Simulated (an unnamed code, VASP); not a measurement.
## AlH3 (Pnnm (measured, COD) AlH3, size series): VASP beside the unnamed code

One calculation is typed for both programs; each brings its own data sets. How far apart do they land? Of the first pair: The structure shown is the start of the unnamed-code relaxation below; VASP solves that cell, so the two are compared at the walk's first step.

Calculated with the unnamed code; plane waves, with VASP 6.6.1 beside it; PBEsol.

**1. The starting structure**

The cell holds 192 atoms: 48 Al and 144 H. Its edges and angles: a = 10.702 Å, b = 14.567 Å, c = 11.446 Å, α = 90.0°, β = 90.0°, γ = 90.0°. It derives from AlH3 (Pnnm (measured, COD)), repeated 2×2×2. As first built, before any earlier steps moved the atoms or strained the cell (in the runner's words): Pnnm (measured, COD) AlH3 (cell 5.381, 7.356, 5.775, 90, 90, 90), 2 x 2 x 2 conventional cells; ideal positions.

**2. The unnamed code: relaxation, PBEsol**

The unnamed code runs on its default PAW (the set named soft_2) files.

The two programs are compared at the cell with which this relaxation starts, whose forces are those of its first step.

input.yaml

```yaml
crystal:
  lattice:
    - [10.70156, 0.0, 0.0]
    - [0.0, 14.56651, 0.0]
    - [0.0, 0.0, 11.44569]
  atoms:
    - { symbol: Al, position: [0.0, 0.0, 0.25] }
    - { symbol: Al, position: [0.25, 0.25, 0.0] }
    - { symbol: Al, position: [0.39468, 0.04307, 0.0] }
    - { symbol: Al, position: [0.10532, 0.45693, 0.0] }
    - { symbol: Al, position: [0.35532, 0.29307, 0.25] }
    - { symbol: Al, position: [0.14468, 0.20693, 0.25] }
    - { symbol: H, position: [0.0, 0.25, 0.25] }
    - { symbol: H, position: [0.25, 0.0, 0.0] }
    - { symbol: H, position: [0.39858, 0.04383, 0.14955] }
    - { symbol: H, position: [0.10142, 0.45617, 0.14955] }
    - { symbol: H, position: [0.35142, 0.29383, 0.10045] }
    - { symbol: H, position: [0.14858, 0.20617, 0.10045] }
    - { symbol: H, position: [0.10142, 0.45617, 0.35045] }
    - { symbol: H, position: [0.39858, 0.04383, 0.35045] }
    - { symbol: H, position: [0.14858, 0.20617, 0.39955] }
    - { symbol: H, position: [0.35142, 0.29383, 0.39955] }
    - { symbol: H, position: [0.05064, 0.07006, 0.0] }
    - { symbol: H, position: [0.44936, 0.42994, 0.0] }
    - { symbol: H, position: [0.19936, 0.32006, 0.25] }
    - { symbol: H, position: [0.30064, 0.17994, 0.25] }
    - { symbol: H, position: [0.33977, 0.1517, 0.0] }
    - { symbol: H, position: [0.16023, 0.3483, 0.0] }
    - { symbol: H, position: [0.41023, 0.4017, 0.25] }
    - { symbol: H, position: [0.08977, 0.0983, 0.25] }
    - { symbol: Al, position: [0.0, 0.0, 0.75] }
    - { symbol: Al, position: [0.25, 0.25, 0.5] }
    - { symbol: Al, position: [0.39468, 0.04307, 0.5] }
    - { symbol: Al, position: [0.10532, 0.45693, 0.5] }
    - { symbol: Al, position: [0.35532, 0.29307, 0.75] }
    - { symbol: Al, position: [0.14468, 0.20693, 0.75] }
[... 156 atom lines left out ...]
    - { symbol: H, position: [0.69936, 0.82006, 0.75] }
    - { symbol: H, position: [0.80064, 0.67994, 0.75] }
    - { symbol: H, position: [0.83977, 0.6517, 0.5] }
    - { symbol: H, position: [0.66023, 0.8483, 0.5] }
    - { symbol: H, position: [0.91023, 0.9017, 0.75] }
    - { symbol: H, position: [0.58977, 0.5983, 0.75] }
kpoints:
  mp_grid: { grid: [1, 1, 1] }
hamiltonian:
  xc: pbesol
scf:
  occupations: { method: fermi_dirac, width: 0.025 }
output:
  forces: true
  eigenvalues: true
  stress: true
relax:
  f_tol: 0.05
  max_steps: 70
```

Started as:

```sh
$ dft run input.yaml --threads 4 --pin off --max-ram 8192MiB --backend cpu --events-out ev --progress --plain --runs-dir out
```

Numbers of over 12 decimals in the logs are rounded to 6 here.

What it wrote:

```text
Warning: output.stress: scf.convergence.dr2_threshold = 1e-7 eV (the SCF's general default) is looser than the 1.08e-8 eV advised for a printed stress (1e-10 eV for each atom of the cell: 192, of which 108 are counted). What an SCF threshold leaves in a stress goes as its square root, and in the free energy as the threshold itself, and one threshold admits the most on a small cell: [figures from the program's tests c [...]
Engine: dft, x86_64-unknown-linux-gnu
Pseudopotentials: kind: paw
Pseudopotential: Al, paw, valence charge 3, recommended cutoff 420 eV (normal), Al.paw
Pseudopotential: H, paw, valence charge 1, recommended cutoff 420 eV (normal), H.paw
Functional definition: PBEsol
  exchange = pbesol_x
  correlation = pbesol_c
Crystal: 192 atoms, lattice volume = 1784.204 Å³
Basis set: ecut = 420 eV, 34893 PW (Γ), exchange–correlation on 144×200×160 points (8 copies of the dense FFT grid, shifted against one another)
Bands: 336, of which v1, the nominal top of the filled ones, is band 144 counted from 1 (143 counted from 0)
Symmetry: 64 space group operations
Space group: Pnnm (ITA 58), of the structure as read, at distance tolerance 1.2e-4 Å
k-points: 1
Non-local potential: Al, projectors of the file, l = 0: 2, l = 1: 2, l = 2: 1
Non-local potential: H, projectors of the file, l = 0: 2, l = 1: 1
PAW form: soft (Blöchl's): semilocal exchange-correlation on the pseudo side does not see the compensation charge
PAW frozen core: Al, regenerated for the run's functional, and the local potential with it (the file was generated under x = pbe(κ = 0.804, μ = 0.219515), c = pbe(β = 0.066725))
PAW one-centre angular grid: Al, 110 points (default); XC on 64 Gauss nodes
PAW one-centre angular grid: H, 110 points (default); XC on 64 Gauss nodes
Initial density: superposition of atomic densities (neutral atoms: chi_scale 0, normalization atom), corrected by the library's trained network
Initial wavefunctions: pseudopotential atomic-orbital guess
Functional: x = pbesol(κ = 0.804, μ = 0.123457), c = pbesol(β = 0.046)
SCF iter   1: F=—  HF=-27427.791637 eV  |F-HF|=—  |Δ(HF+E_count)|=         —  Δρ=7.94e-3  dr2=8.59e-1  ethr=1.77e-3  ⟨swp⟩=6.0  Hψ=1684  notcnv=0  defer=75
preconditioner: auto → Resta (q_TF=auto, 2.013 Å⁻¹)  ε∞=2.8  [insulator: Δε(μ)=3.284 eV  Ē_g=11.092 eV  σ=0.025 eV  W_gap=1.00  n_scr=236 (ndim 8)  ℏωp=14.9 eV  f_vac=0.004  D(μ)=0.00/eV (n_scr^D=0)  ε∞_Penn≈2.8]
SCF iter   2: F=—  HF=-27427.555758 eV  |F-HF|=—  |Δ(HF+E_count)|=   2.36e-1  Δρ=3.49e-3  dr2=1.70e-1  ethr=2.98e-4  ⟨swp⟩=2.0  Hψ=389  notcnv=0  defer=134
SCF iter   3: F=—  HF=-27427.505874 eV  |F-HF|=—  |Δ(HF+E_count)|=   4.99e-2  Δρ=2.81e-4  dr2=1.37e-3  ethr=5.91e-5  ⟨swp⟩=2.0  Hψ=301  notcnv=0  defer=182
SCF iter   4: F=—  HF=-27427.505380 eV  |F-HF|=—  |Δ(HF+E_count)|=   4.93e-4  Δρ=5.72e-5  dr2=6.07e-5  ethr=4.75e-7  ⟨swp⟩=2.0  Hψ=283  notcnv=0  defer=182
iter 5 did not close the SCF: its close was put off for the readings that it lacked (scf_convergence_deferred on its scf_iter line)
SCF iter   5: F=-27427.505440 eV  HF=-27427.505434 eV  |F-HF|=6.29e-6  |Δ(HF+E_count)|=   5.37e-5  Δρ=1.22e-5  dr2=3.67e-6  ethr=2.11e-8  ⟨swp⟩=2.0  Hψ=296  notcnv=0  defer=182
SCF iter   6: F=-27427.505441 eV  HF=-27427.505441 eV  |F-HF|=1.12e-7  |Δ(HF+E_count)|=   7.16e-6  Δρ=2.19e-6  dr2=1.16e-7  ethr=1.28e-9  ⟨swp⟩=16.0  Hψ=3189  notcnv=0
SCF 1 converged in 6 iterations: F = -27427.505441 eV  dr2 = 1.16e-7
  greatest PAW one-centre occupation: 0.401 electrons in one spin orbital (limit 2), on the Al atom at site 173 (counted from 0), in its partial waves of l = 0
relax step   1: F+E_penalty+E_count = -27427.50544145 eV  Δ(F+E_penalty+E_count) = +0.000e0 eV  max|allowed force component| = 1.165e-1 eV/Å  Δτ_max = 0.0000 Å  (6 SCF iters, dr2 threshold 6.25e-5 eV, accepted)
Initial density: handed on by an earlier stage of this run
Initial wavefunctions: those handed on with the density
iter 1 solved again at ethr=2.93e-5 eV; its pass at ethr=3.10e-3 eV (dr2=8.44e-2 eV) is discarded
[...]
- { symbol: H, position: [0.409143, 0.902303, 0.25] }
    - { symbol: H, position: [0.090857, 0.597697, 0.25] }
    - { symbol: Al, position: [0, 0.5, 0.75] }
    - { symbol: Al, position: [0.25, 0.75, 0.5] }
    - { symbol: Al, position: [0.394811, 0.543300, 0.5] }
    - { symbol: Al, position: [0.105189, 0.956700, 0.5] }
    - { symbol: Al, position: [0.355189, 0.793300, 0.75] }
    - { symbol: Al, position: [0.144811, 0.706700, 0.75] }
    - { symbol: H, position: [0, 0.75, 0.75] }
    - { symbol: H, position: [0.25, 0.5, 0.5] }
    - { symbol: H, position: [0.397195, 0.544602, 0.650278] }
    - { symbol: H, position: [0.102805, 0.955398, 0.650278] }
    - { symbol: H, position: [0.352805, 0.794602, 0.599722] }
    - { symbol: H, position: [0.147195, 0.705398, 0.599722] }
    - { symbol: H, position: [0.102805, 0.955398, 0.849722] }
    - { symbol: H, position: [0.397195, 0.544602, 0.849722] }
    - { symbol: H, position: [0.147195, 0.705398, 0.900278] }
    - { symbol: H, position: [0.352805, 0.794602, 0.900278] }
    - { symbol: H, position: [0.051624, 0.570962, 0.5] }
    - { symbol: H, position: [0.448376, 0.929038, 0.5] }
    - { symbol: H, position: [0.198376, 0.820962, 0.75] }
    - { symbol: H, position: [0.301624, 0.679038, 0.75] }
    - { symbol: H, position: [0.340857, 0.652303, 0.5] }
    - { symbol: H, position: [0.159143, 0.847697, 0.5] }
    - { symbol: H, position: [0.409143, 0.902303, 0.75] }
    - { symbol: H, position: [0.090857, 0.597697, 0.75] }
    - { symbol: Al, position: [0.5, 0, 0.25] }
    - { symbol: Al, position: [0.75, 0.25, 0] }
    - { symbol: Al, position: [0.894811, 0.043300, 0] }
    - { symbol: Al, position: [0.605189, 0.456700, 0] }
    - { symbol: Al, position: [0.855189, 0.293300, 0.25] }
    - { symbol: Al, position: [0.644811, 0.206700, 0.25] }
    - { symbol: H, position: [0.5, 0.25, 0.25] }
    - { symbol: H, position: [0.75, 0, 0] }
    - { symbol: H, position: [0.897195, 0.044602, 0.150278] }
    - { symbol: H, position: [0.602805, 0.455398, 0.150278] }
[...]
- { symbol: Al, position: [0.5, 0, 0.75] }
    - { symbol: Al, position: [0.75, 0.25, 0.5] }
    - { symbol: Al, position: [0.894811, 0.043300, 0.5] }
    - { symbol: Al, position: [0.605189, 0.456700, 0.5] }
    - { symbol: Al, position: [0.855189, 0.293300, 0.75] }
    - { symbol: Al, position: [0.644811, 0.206700, 0.75] }
[...]
- { symbol: Al, position: [0.5, 0.5, 0.25] }
    - { symbol: Al, position: [0.75, 0.75, 0] }
    - { symbol: Al, position: [0.894811, 0.543300, 0] }
    - { symbol: Al, position: [0.605189, 0.956700, 0] }
    - { symbol: Al, position: [0.855189, 0.793300, 0.25] }
    - { symbol: Al, position: [0.644811, 0.706700, 0.25] }
[...]
- { symbol: Al, position: [0.5, 0.5, 0.75] }
    - { symbol: Al, position: [0.75, 0.75, 0.5] }
    - { symbol: Al, position: [0.894811, 0.543300, 0.5] }
    - { symbol: Al, position: [0.605189, 0.956700, 0.5] }
    - { symbol: Al, position: [0.855189, 0.793300, 0.75] }
    - { symbol: Al, position: [0.644811, 0.706700, 0.75] }
[...]
- { symbol: H, position: [0.551624, 0.570962, 0.5] }
    - { symbol: H, position: [0.948376, 0.929038, 0.5] }
    - { symbol: H, position: [0.698376, 0.820962, 0.75] }
    - { symbol: H, position: [0.801624, 0.679038, 0.75] }
    - { symbol: H, position: [0.840857, 0.652303, 0.5] }
    - { symbol: H, position: [0.659143, 0.847697, 0.5] }
    - { symbol: H, position: [0.909143, 0.902303, 0.75] }
    - { symbol: H, position: [0.590857, 0.597697, 0.75] }
```

The job ended after 11 s (4 threads of AMD EPYC 9R45 (Zen 5), shared host; peak memory 2 GiB).

**3. VASP: single point, PBEsol, start cell, pair 1**

The same cell, functional, mesh and smearing now go to VASP, with its own data sets.

Lines of VASP's logs that name or quote its potential files are left out.

INCAR

```
SYSTEM = AlH3
PREC = Accurate
ENCUT = 400
EDIFF = 1E-06
NELM = 120
ISMEAR = -1
SIGMA = 0.025
LREAL = Auto
ALGO = Normal
GGA = PS
NBANDS = 278
LORBIT = 11
LWAVE = .FALSE.
LCHARG = .FALSE.
ISIF = 2
LASPH = .TRUE.
GGA_COMPAT = .FALSE.
EFERMI = MIDGAP
SYMPREC = 1E-04
```

POSCAR

```
AlH3
1.0
   10.7015600000      0.0000000000      0.0000000000
    0.0000000000     14.5665100000      0.0000000000
    0.0000000000      0.0000000000     11.4456900000
Al H
48 144
Direct
    0.0000000000      0.0000000000      0.2499980342
    0.2500009344      0.2499981121      0.0000000000
    0.3946807755      0.0430714015      0.0000000000
    0.1053210934      0.4569316878      0.0000000000
    0.3553220278      0.2930695136      0.2499980342
    0.1446798411      0.2069267107      0.2499980342
    0.0000000000      0.0000000000      0.7500028395
    0.2500009344      0.2499981121      0.4999960684
    0.3946807755      0.0430714015      0.4999960684
    0.1053210934      0.4569316878      0.4999960684
    0.3553220278      0.2930695136      0.7500028395
    0.1446798411      0.2069267107      0.7500028395
    0.0000000000      0.5000030893      0.2499980342
    0.2500009344      0.7500012014      0.0000000000
    0.3946807755      0.5430676257      0.0000000000
    0.1053210934      0.9569279120      0.0000000000
    0.3553220278      0.7930726028      0.2499980342
    0.1446798411      0.7069297999      0.2499980342
    0.0000000000      0.5000030893      0.7500028395
    0.2500009344      0.7500012014      0.4999960684
    0.3946807755      0.5430676257      0.4999960684
    0.1053210934      0.9569279120      0.4999960684
    0.3553220278      0.7930726028      0.7500028395
    0.1446798411      0.7069297999      0.7500028395
    0.5000018689      0.0000000000      0.2499980342
    0.7500028033      0.2499981121      0.0000000000
    0.8946826444      0.0430714015      0.0000000000
    0.6053229623      0.4569316878      0.0000000000
    0.8553238967      0.2930695136      0.2499980342
    0.6446817100      0.2069267107      0.2499980342
[... 156 atom lines left out ...]
    0.6993559817      0.8200591631      0.7500028395
    0.8006402805      0.6799432397      0.7500028395
    0.8397654174      0.6517003730      0.4999960684
    0.6602308448      0.8483020298      0.4999960684
    0.9102317793      0.9016984851      0.7500028395
    0.5897738274      0.5982970526      0.7500028395
```

KPOINTS

```
Automatic mesh
0
Gamma
1 1 1
0 0 0
```

Potentials, in the order of the species: Al and H (PBE family, release 64).

Started as:

```sh
$ export OMP_NUM_THREADS=3
$ mpirun -np 1 vasp_gam
```

What it wrote:

```text
[banner, memory and clock lines left out]
running    1 mpi-ranks, on    1 nodes
[...]
Offloading initialized ...    1 GPUs detected
[...]
|                                                                             |
|               ----> ADVICE to this user running VASP <----                  |
|                                                                             |
|     You enforced a specific xc type in the INCAR file but a different       |
|     [... a line on the potential file left out ...]
|     I HOPE YOU KNOW WHAT YOU ARE DOING!                                     |
|                                                                             |

 LDA part: xc-table for (Slater+PW92), standard interpolation
 POSCAR, INCAR and KPOINTS ok, starting setup
[...]
WARNING: random wavefunctions but no delay for mixing, default for NELMDL
 entering main loop
       N       E                     dE             d eps       ncg     rms          rms(c)
DAV:   1     0.885430108597E+03    0.88543E+03   -0.98656E+04   556   0.724E+02
DAV:   2    -0.504984538415E+03   -0.13904E+04   -0.11901E+04   816   0.155E+02
DAV:   3    -0.697212136703E+03   -0.19223E+03   -0.18837E+03   672   0.519E+01
DAV:   4    -0.702296745265E+03   -0.50846E+01   -0.50757E+01   672   0.909E+00
[...]
DAV:  13    -0.666665405889E+03   -0.48436E-05   -0.44836E-05   680   0.110E-02    0.711E-03
DAV:  14    -0.666665413144E+03   -0.72544E-05   -0.13081E-05   624   0.504E-03    0.306E-03
DAV:  15    -0.666665413725E+03   -0.58137E-06   -0.77657E-07   528   0.153E-03
   1 F= -.66666541E+03 E0= -.66666541E+03  d E =0.000000E+00
```

(Continued in part 2 of 2.)

[Lines on the potential files, build, host, timing and source positions are cut from VASP's logs without a mark.]

[Logs are printed without paths, hosts, clocks, repeated set-up lines and the standing remarks that a program may print on its own settings, such as how far it seeks lower states.]

[Hosts, paths, dates, database ids (printed as entryN), source tags and the programs' standing remarks are cut or masked in the printed files.]

[VASP runs that did not converge can be left out without a line of their own.]
